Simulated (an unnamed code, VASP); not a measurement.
# Cross-check of LiPd between VASP and the unnamed code, part 2 of 2

Aim: how closely do two programs agree when they are given the same cell, functional and k mesh? The cell is taken from a series of runs on this material, whose earlier steps may have relaxed, scaled, displaced or heated it; both programs get it as it stands.

VASP 6.6.1 and the unnamed code.

So far: Starting point; VASP: zone-centre phonons, PBEsol.

### Step 3. The unnamed code: zone-centre phonons, PBEsol

Level of this step: the unnamed code beside VASP: Kohn-Sham DFT, plane waves, PBEsol (unnamed code).

The unnamed code runs on its PAW soft_1 files.

The same cell, functional, mesh and smearing now go to the unnamed code, which takes its cutoff from its data sets.

The input, input.yaml:

```yaml
crystal:
  lattice:
    - [2.9382761439, 0.0, 0.0]
    - [0.0, 2.9382761439, 0.0]
    - [0.0, 0.0, 2.9382761439]
  atoms:
    - { symbol: Li, position: [0.0, 0.0, 0.0] }
    - { symbol: Pd, position: [0.5, 0.5, 0.5] }
kpoints:
  mp_grid: { grid: [16, 16, 16] }
hamiltonian:
  xc: pbesol
  pseudopotentials: { kind: paw, paw: { folder: soft_1 }, xc_functional: pbe }
scf:
  occupations: { method: methfessel_paxton, width: 0.2 }
output:
  eigenvalues: true
phonons:
  method: dfpt
  qmesh: [4, 4, 4]
  temperatures: { t_max: 1000, t_step: 50 }
  qpath:
    path:
      - [[0.0, 0.0, 0.0], [0.0, 0.5, 0.0], [0.5, 0.5, 0.0], [0.0, 0.0, 0.0], [0.5, 0.5, 0.5], [0.0, 0.5, 0.0]]
      - [[0.5, 0.5, 0.5], [0.5, 0.5, 0.0]]
    npoints: 10
```

The run is started by

```sh
$ dft run input.yaml --threads 4 --pin off --max-ram 10240MiB --backend cpu --events-out ev --progress --plain --runs-dir out
```

Numbers of over 12 decimals in the logs are rounded to 6 here.

What it wrote:

```text
Engine: dft, aarch64-unknown-linux-gnu
Pseudopotentials: kind: paw
Pseudopotential: Li, paw, valence charge 3, recommended cutoff 420 eV (normal), soft_1/Li.paw
Pseudopotential: Pd, paw, valence charge 18, recommended cutoff 420 eV (normal), soft_1/Pd.paw
Functional definition: PBEsol
  exchange = pbesol_x
  correlation = pbesol_c
Crystal: 2 atoms, lattice volume = 25.368 Å³
Basis set: ecut = 420 eV, 485 PW (Γ), exchange–correlation on 40×40×40 points (8 copies of the dense FFT grid, shifted against one another)
Bands: 15, of which v1, the nominal top of the filled ones, is band 11 counted from 1 (10 counted from 0)
Symmetry: 48 space group operations
k-points: 165 of 4096
Non-local potential: Li, projectors of the file, l = 0: 3, l = 1: 2, l = 2: 1
Non-local potential: Pd, projectors of the file, l = 0: 2, l = 1: 2, l = 2: 2, l = 3: 1
PAW form: soft (Blöchl's): semilocal exchange-correlation on the pseudo side does not see the compensation charge
PAW frozen core: Pd, regenerated for the run's functional, and the local potential with it (the file was generated under x = pbe(κ = 0.804, μ = 0.219515), c = pbe(β = 0.066725))
PAW one-centre angular grid: Li, 110 points (default); XC on 64 Gauss nodes
PAW one-centre angular grid: Pd, 590 points (default); XC on 64 Gauss nodes
Initial density: superposition of atomic densities (chi_scale 0.1, normalization cell, long waves kept (reshape's long-wave potential 0.00 eV rms))
Initial wavefunctions: pseudopotential atomic-orbital guess
Functional: x = pbesol(κ = 0.804, μ = 0.123457), c = pbesol(β = 0.046)
SCF iter   1: F=—  HF=-7113.814323 eV  |F-HF|=—  |Δ(HF+E_count)|=         —  Δρ=2.31e-1  dr2=1.82e1  ethr=3.10e-3  ⟨swp⟩=5.1  Hψ=10894  notcnv=0
preconditioner: auto → none  [metal: Δε(μ)=0.011 eV  Ē_g=9.489 eV  σ=0.200 eV  W_gap=0.05  n_scr=6 (ndim 8)  ℏωp=24.5 eV  f_vac=0.000  D(μ)=1.96/eV (n_scr^D=26)  sad-step TF]
SCF iter   2: F=—  HF=-7111.865490 eV  |F-HF|=—  |Δ(HF+E_count)|=    1.95e0  S|Δr|=    0.00e0  Δρ=1.45e-1  dr2=7.60e0  ethr=3.10e-3  ⟨swp⟩=2.4  Hψ=5440  notcnv=0  defer=34
SCF iter   3: F=—  HF=-7110.449002 eV  |F-HF|=—  |Δ(HF+E_count)|=    1.42e0  S|Δr|=    0.00e0  Δρ=2.47e-2  dr2=1.69e-1  ethr=3.10e-3  ⟨swp⟩=2.8  Hψ=4593  notcnv=0  defer=34
SCF iter   4: F=—  HF=-7110.419526 eV  |F-HF|=—  |Δ(HF+E_count)|=   2.95e-2  S|Δr|=    0.00e0  Δρ=2.61e-3  dr2=1.35e-3  ethr=8.06e-4  ⟨swp⟩=1.7  Hψ=3905  notcnv=0  defer=42
SCF iter   5: F=—  HF=-7110.419340 eV  |F-HF|=—  |Δ(HF+E_count)|=   1.86e-4  S|Δr|=    0.00e0  Δρ=6.52e-4  dr2=5.88e-5  ethr=6.44e-6  ⟨swp⟩=2.3  Hψ=3322  notcnv=0  defer=42
SCF iter   6: F=—  HF=-7110.419320 eV  |F-HF|=—  |Δ(HF+E_count)|=   1.99e-5  S|Δr|=    0.00e0  Δρ=9.77e-5  dr2=9.69e-7  ethr=2.80e-7  ⟨swp⟩=1.4  Hψ=2669  notcnv=0  defer=42
SCF iter   7: F=—  HF=-7110.419322 eV  |F-HF|=—  |Δ(HF+E_count)|=   2.01e-6  S|Δr|=    0.00e0  Δρ=3.83e-6  dr2=3.14e-9  ethr=4.62e-9  ⟨swp⟩=2.7  Hψ=4314  notcnv=0  defer=42
SCF iter   8: F=-7110.419322 eV  HF=-7110.419322 eV  |F-HF|=1.82e-12  |Δ(HF+E_count)|=  4.10e-10  S|Δr|=    0.00e0  Δρ=2.18e-7  dr2=8.53e-12  ethr=1.00e-12  ⟨swp⟩=5.4  Hψ=11459  notcnv=0
SCF 1 converged in 8 iterations: F = -7110.419322 eV  dr2 = 8.53e-12
  greatest PAW one-centre occupation: 1.000 electrons in one spin orbital (limit 2), on the Li atom at site 0 (counted from 0), in its partial waves of l = 0
phonons: the bands overlap, so this run is a metal and interpolates without the dipole-dipole term. If the crystal is really an insulator or semiconductor, its LO-TO splitting is missing
NSCF: frozen V_eff on 165 k-points
WARN: eigensolver did not converge in 2 slots of this pass, the one above among them; of largest residual over every band (k=109): 1 band(s) unlocked (lowest unlocked band 14, counted from 0; max residual 8.72e-5 eV among the unlocked bands, 8.72e-5 eV over every band); of lowest unlocked band (k=109): band 14
NSCF: frozen V_eff on 405 k-points
DFPT response loops at q = (0, 0, 0) (fractional): preconditioner auto → Kerker (q_TF=auto, 2.644 Å⁻¹) (partly filled bands, converged f_vac=0.000); β = 1.00, the filter's whole step (`scf.mixing.beta` (0.50) is not read by the response loops under this deck's `scf.mixing.preconditioner`; to damp them name `kerker` or `kerker_dos`, under which they read `scf.mixing.beta`, and type it under 1.00, their step now; both keys bind the ground state too); Broyden in place of MSR1
NSCF: frozen V_eff on 2592 k-points
DFPT response loops at q = (0, 0, 0.25) (fractional): mixed as the last ones told, above
NSCF: frozen V_eff on 1458 k-points
DFPT response loops at q = (0, 0, -0.5) (fractional): mixed as the last ones told, above
NSCF: frozen V_eff on 4608 k-points
DFPT response loops at q = (0, 0.25, 0.25) (fractional): mixed as the last ones told, above
NSCF: frozen V_eff on 2592 k-points
DFPT response loops at q = (0, 0.25, -0.5) (fractional): mixed as the last ones told, above
NSCF: frozen V_eff on 1458 k-points
DFPT response loops at q = (0, -0.5, -0.5) (fractional): mixed as the last ones told, above
NSCF: frozen V_eff on 4352 k-points
DFPT response loops at q = (0.25, 0.25, 0.25) (fractional): mixed as the last ones told, above
NSCF: frozen V_eff on 4608 k-points
DFPT response loops at q = (0.25, 0.25, -0.5) (fractional): mixed as the last ones told, above
NSCF: frozen V_eff on 2592 k-points
DFPT response loops at q = (0.25, -0.5, -0.5) (fractional): mixed as the last ones told, above
NSCF: frozen V_eff on 810 k-points
DFPT response loops at q = (-0.5, -0.5, -0.5) (fractional): mixed as the last ones told, above
SCF converged after 8 iterations
Stability not checked: this state was not tested for a lower state beside it, because cold or Methfessel-Paxton smearing, or corrected tetrahedra, fill the levels in a way that the test cannot read (fill_not_monotonic; see scf.lower_state_search)
Free energy (F): -7110.419322 eV
Harris-Foulkes:  -7110.419322 eV  (|F-HF|=1.82e-12)
Internal energy: -7110.419889 eV  (E = F + TS)
E sigma→0 (E₀):  -7110.419463 eV
Entropy (-TS):   0.000567 eV (0.284 meV/atom)
Fermi energy:    12.273432 eV
--- Per-component energies (eV) ---
  E_band       = -317.026415
  E_kinetic    = 469.340241
  E_local      = -2472.548780  (includes V_loc(G=0)·N_el)
  E_nonlocal   = 353.585081
  E_hartree    = 982.602413
  E_xc         = -147.194033
  E_vxc        = -187.089776  (∫ρ·V_xc dr)
  E_paw        = -3769.139174  (= ΣΔE_a)
  E_vpaw       = -445.518534  (= ΣTr[D̂ρ^β])
  E_aug_tail   = 0.000489  (compensation charges beyond the density's cutoff)
  E_ewald      = -2527.368651
  E_core_change = 0.302525  (= ΣΔE_core)
  E_smearing   = 0.000567  (= −TS)
  E_closure    = -0.000000  (closes the sum)
  Σ components = -7110.419322   (vs F -7110.419322, Δ=0.00e0)
--- Band table (eV; the first three rows and the last of 165) ---
  k-point 0: bands = [... 7 lower, 8.7728, 11.4901, 11.4901, 11.4901, 21.3814, 21.3814, 21.3814, 27.6152]
  k-point 1: bands = [... 7 lower, 8.8130, 11.4414, 11.4414, 11.4939, 21.0134, 21.5054, 21.5054, 27.5337]
  k-point 2: bands = [... 7 lower, 8.9428, 11.3069, 11.3069, 11.5047, 20.1182, 21.8662, 21.8662, 27.3029]
  k-point 164: bands = [... 7 lower, 8.6069, 12.3395, 12.3395, 19.0246, 19.0246, 19.0246, 21.8809, 21.8809]
--- Phonons (Γ-DFPT): 2 representative perturbations + reference (Σ response iterations 7) ---
  ASR residual: 3.998e-5 → 0.000e0 eV/Å²; symmetrization residual: 1.007e-8 eV/Å²
  ASR residual per site (eV/Å²): 2.44e-5 4.00e-5
  Γ frequencies (cm⁻¹): 0.00 0.00 0.00 393.26 393.26 393.26
--- Phonons (arbitrary-q DFPT): 10 irreducible q on the 4×4×4 mesh ---
  q = [0.0000, 0.0000, 0.0000] (star 1, of the zone-centre solve; hermiticity 5.44e-9, symmetrization 3.92e-12): -0.00 0.00 0.00 393.26 393.26 393.26
  q = [0.0000, 0.0000, 0.2500] (star 6, 4 solved perturbations in 4032 linear systems a pass and spin channel, the states on 1296 of 4096 k-point pairs; hermiticity 6.17e-8, symmetrization 4.09e-13): 68.37 68.37 92.57 385.11 385.11 428.80
  q = [0.0000, 0.0000, -0.5000] (star 3, 4 solved perturbations in 2268 linear systems a pass and spin channel, the states on 729 of 4096 k-point pairs; hermiticity 9.10e-8, symmetrization 7.81e-8): 100.52 100.52 129.38 374.25 374.25 456.78
  q = [0.0000, 0.2500, 0.2500] (star 12, 4 solved perturbations in 7056 linear systems a pass and spin channel, the states on 2304 of 4096 k-point pairs; hermiticity 7.59e-8, symmetrization 3.50e-13): 54.46 86.62 116.43 379.92 413.53 415.58
  q = [0.0000, 0.2500, -0.5000] (star 12, 6 solved perturbations on 1296 of 4096 k-point pairs; hermiticity 7.41e-8, symmetrization 1.49e-8): 97.45 103.45 105.10 373.78 403.79 440.18
  q = [0.0000, -0.5000, -0.5000] (star 3, 4 solved perturbations in 2268 linear systems a pass and spin channel, the states on 729 of 4096 k-point pairs; hermiticity 4.15e-8, symmetrization 1.43e-12): 85.27 85.27 104.64 374.29 430.46 430.46
  q = [0.2500, 0.2500, 0.2500] (star 8, 2 solved perturbations on 2176 of 4096 k-point pairs; hermiticity 8.74e-8, symmetrization 1.77e-12): 89.06 89.06 109.97 407.87 407.87 408.46
  q = [0.2500, 0.2500, -0.5000] (star 12, 4 solved perturbations in 7056 linear systems a pass and spin channel, the states on 2304 of 4096 k-point pairs; hermiticity 2.31e-8, symmetrization 1.22e-8): 94.88 104.31 121.96 395.97 405.37 433.91
  q = [0.2500, -0.5000, -0.5000] (star 6, 4 solved perturbations in 4032 linear systems a pass and spin channel, the states on 1296 of 4096 k-point pairs; hermiticity 1.44e-8, symmetrization 3.29e-9): 111.11 111.11 127.54 403.41 427.85 427.85
  q = [-0.5000, -0.5000, -0.5000] (star 1, 2 solved perturbations on 405 of 4096 k-point pairs; hermiticity 1.28e-9, symmetrization 6.41e-10): 140.80 140.80 140.80 429.43 429.43 429.43
  sum rule: each row above includes the acoustic sum rule's correction from the zone centre's row sums; it moved no ω² by more than (0.98 cm⁻¹)²
  mesh force constants: q→R imaginary residual 2.96e-18; ASR residual 3.998e-5 → 0.000e0 eV/Å²; symmetrization residual 7.105e-15 eV/Å²
  interpolated dispersion: 62 rows × 6 modes
  density of states and harmonic sums: on the 24×24×24 q-mesh, interpolated from the force constants of a 4×4×4 supercell (no non-analytic term)
  largest difference from the sums on the solved wave vectors: F 1.35e-2 eV, S 1.76e-5 and C_V 4.02e-6 eV/K
  zero-point energy: 0.093930 eV/cell   skipped modes (ω ≤ 0): 3   left out of the sums: 3.62e-5 of the cell's modes: C_V's classical limit lies that fraction below 3 k_B per atom; for a crystal, a wire or a layer, F and S can be off by more, and a phonons.interpolated_qmesh denser along its periods is the remedy for the sampling
```

Wall time 4 min (4 threads of Arm Neoverse V2, shared host); peak memory 2 GiB.

Reading the cycles: dr2 is the Hartree energy of the density residual (eV), the measure of convergence; HF is the Harris–Foulkes estimate of the energy, which meets the free energy F at convergence.

### Step 4. Differences

Known differences besides the potentials themselves: VASP's run holds the zone centre alone; the data sets hold 21 valence electrons in the unnamed code (on its PAW soft_1 files) and 13 in VASP; the cutoff is 420 eV in the unnamed code and 750 eV in VASP; the unnamed code makes its cores anew for this functional, VASP keeps those of its PBE data sets. Total energies have different zeros and are not compared.

Both answers:

| quantity | unnamed code | VASP | difference |
| --- | --- | --- | --- |
| optical mode 1 to 3 (cm⁻¹) | 393.3 | 394.3 | -0.27 % |

Modes are paired by rising frequency, not by their patterns, so a pair may set unlike modes beside each other; they are those without the splitting of longitudinal modes.

### Step 5. Outcome

```yaml
r_m_s_difference_of_the_optical_zone_centre_modes_each_program_s_sorted_by_frequency_zone_centre_phonons_pbesol: 1.1 cm⁻¹
```

The r.m.s. difference of the optical zone-centre modes, each program's sorted by frequency is 1.1 cm⁻¹ (zone-centre phonons, PBEsol). The data sets hold unlike numbers of valence electrons (21 in the unnamed code and 13 in VASP), so part of the differences may come from the potentials. How closely two codes agree says nothing of how well the functional describes the real material.

[Lines on the potential files, build, host, timing and source positions are cut from VASP's logs without a mark.]

[Logs are printed without paths, hosts, clocks, repeated set-up lines and the standing remarks that a program may print on its own settings, such as how far it seeks lower states.]

[Hosts, paths, dates, database ids (printed as entryN), source tags and the programs' standing remarks are cut or masked in the printed files.]

[VASP runs that did not converge can be left out without a line of their own.]
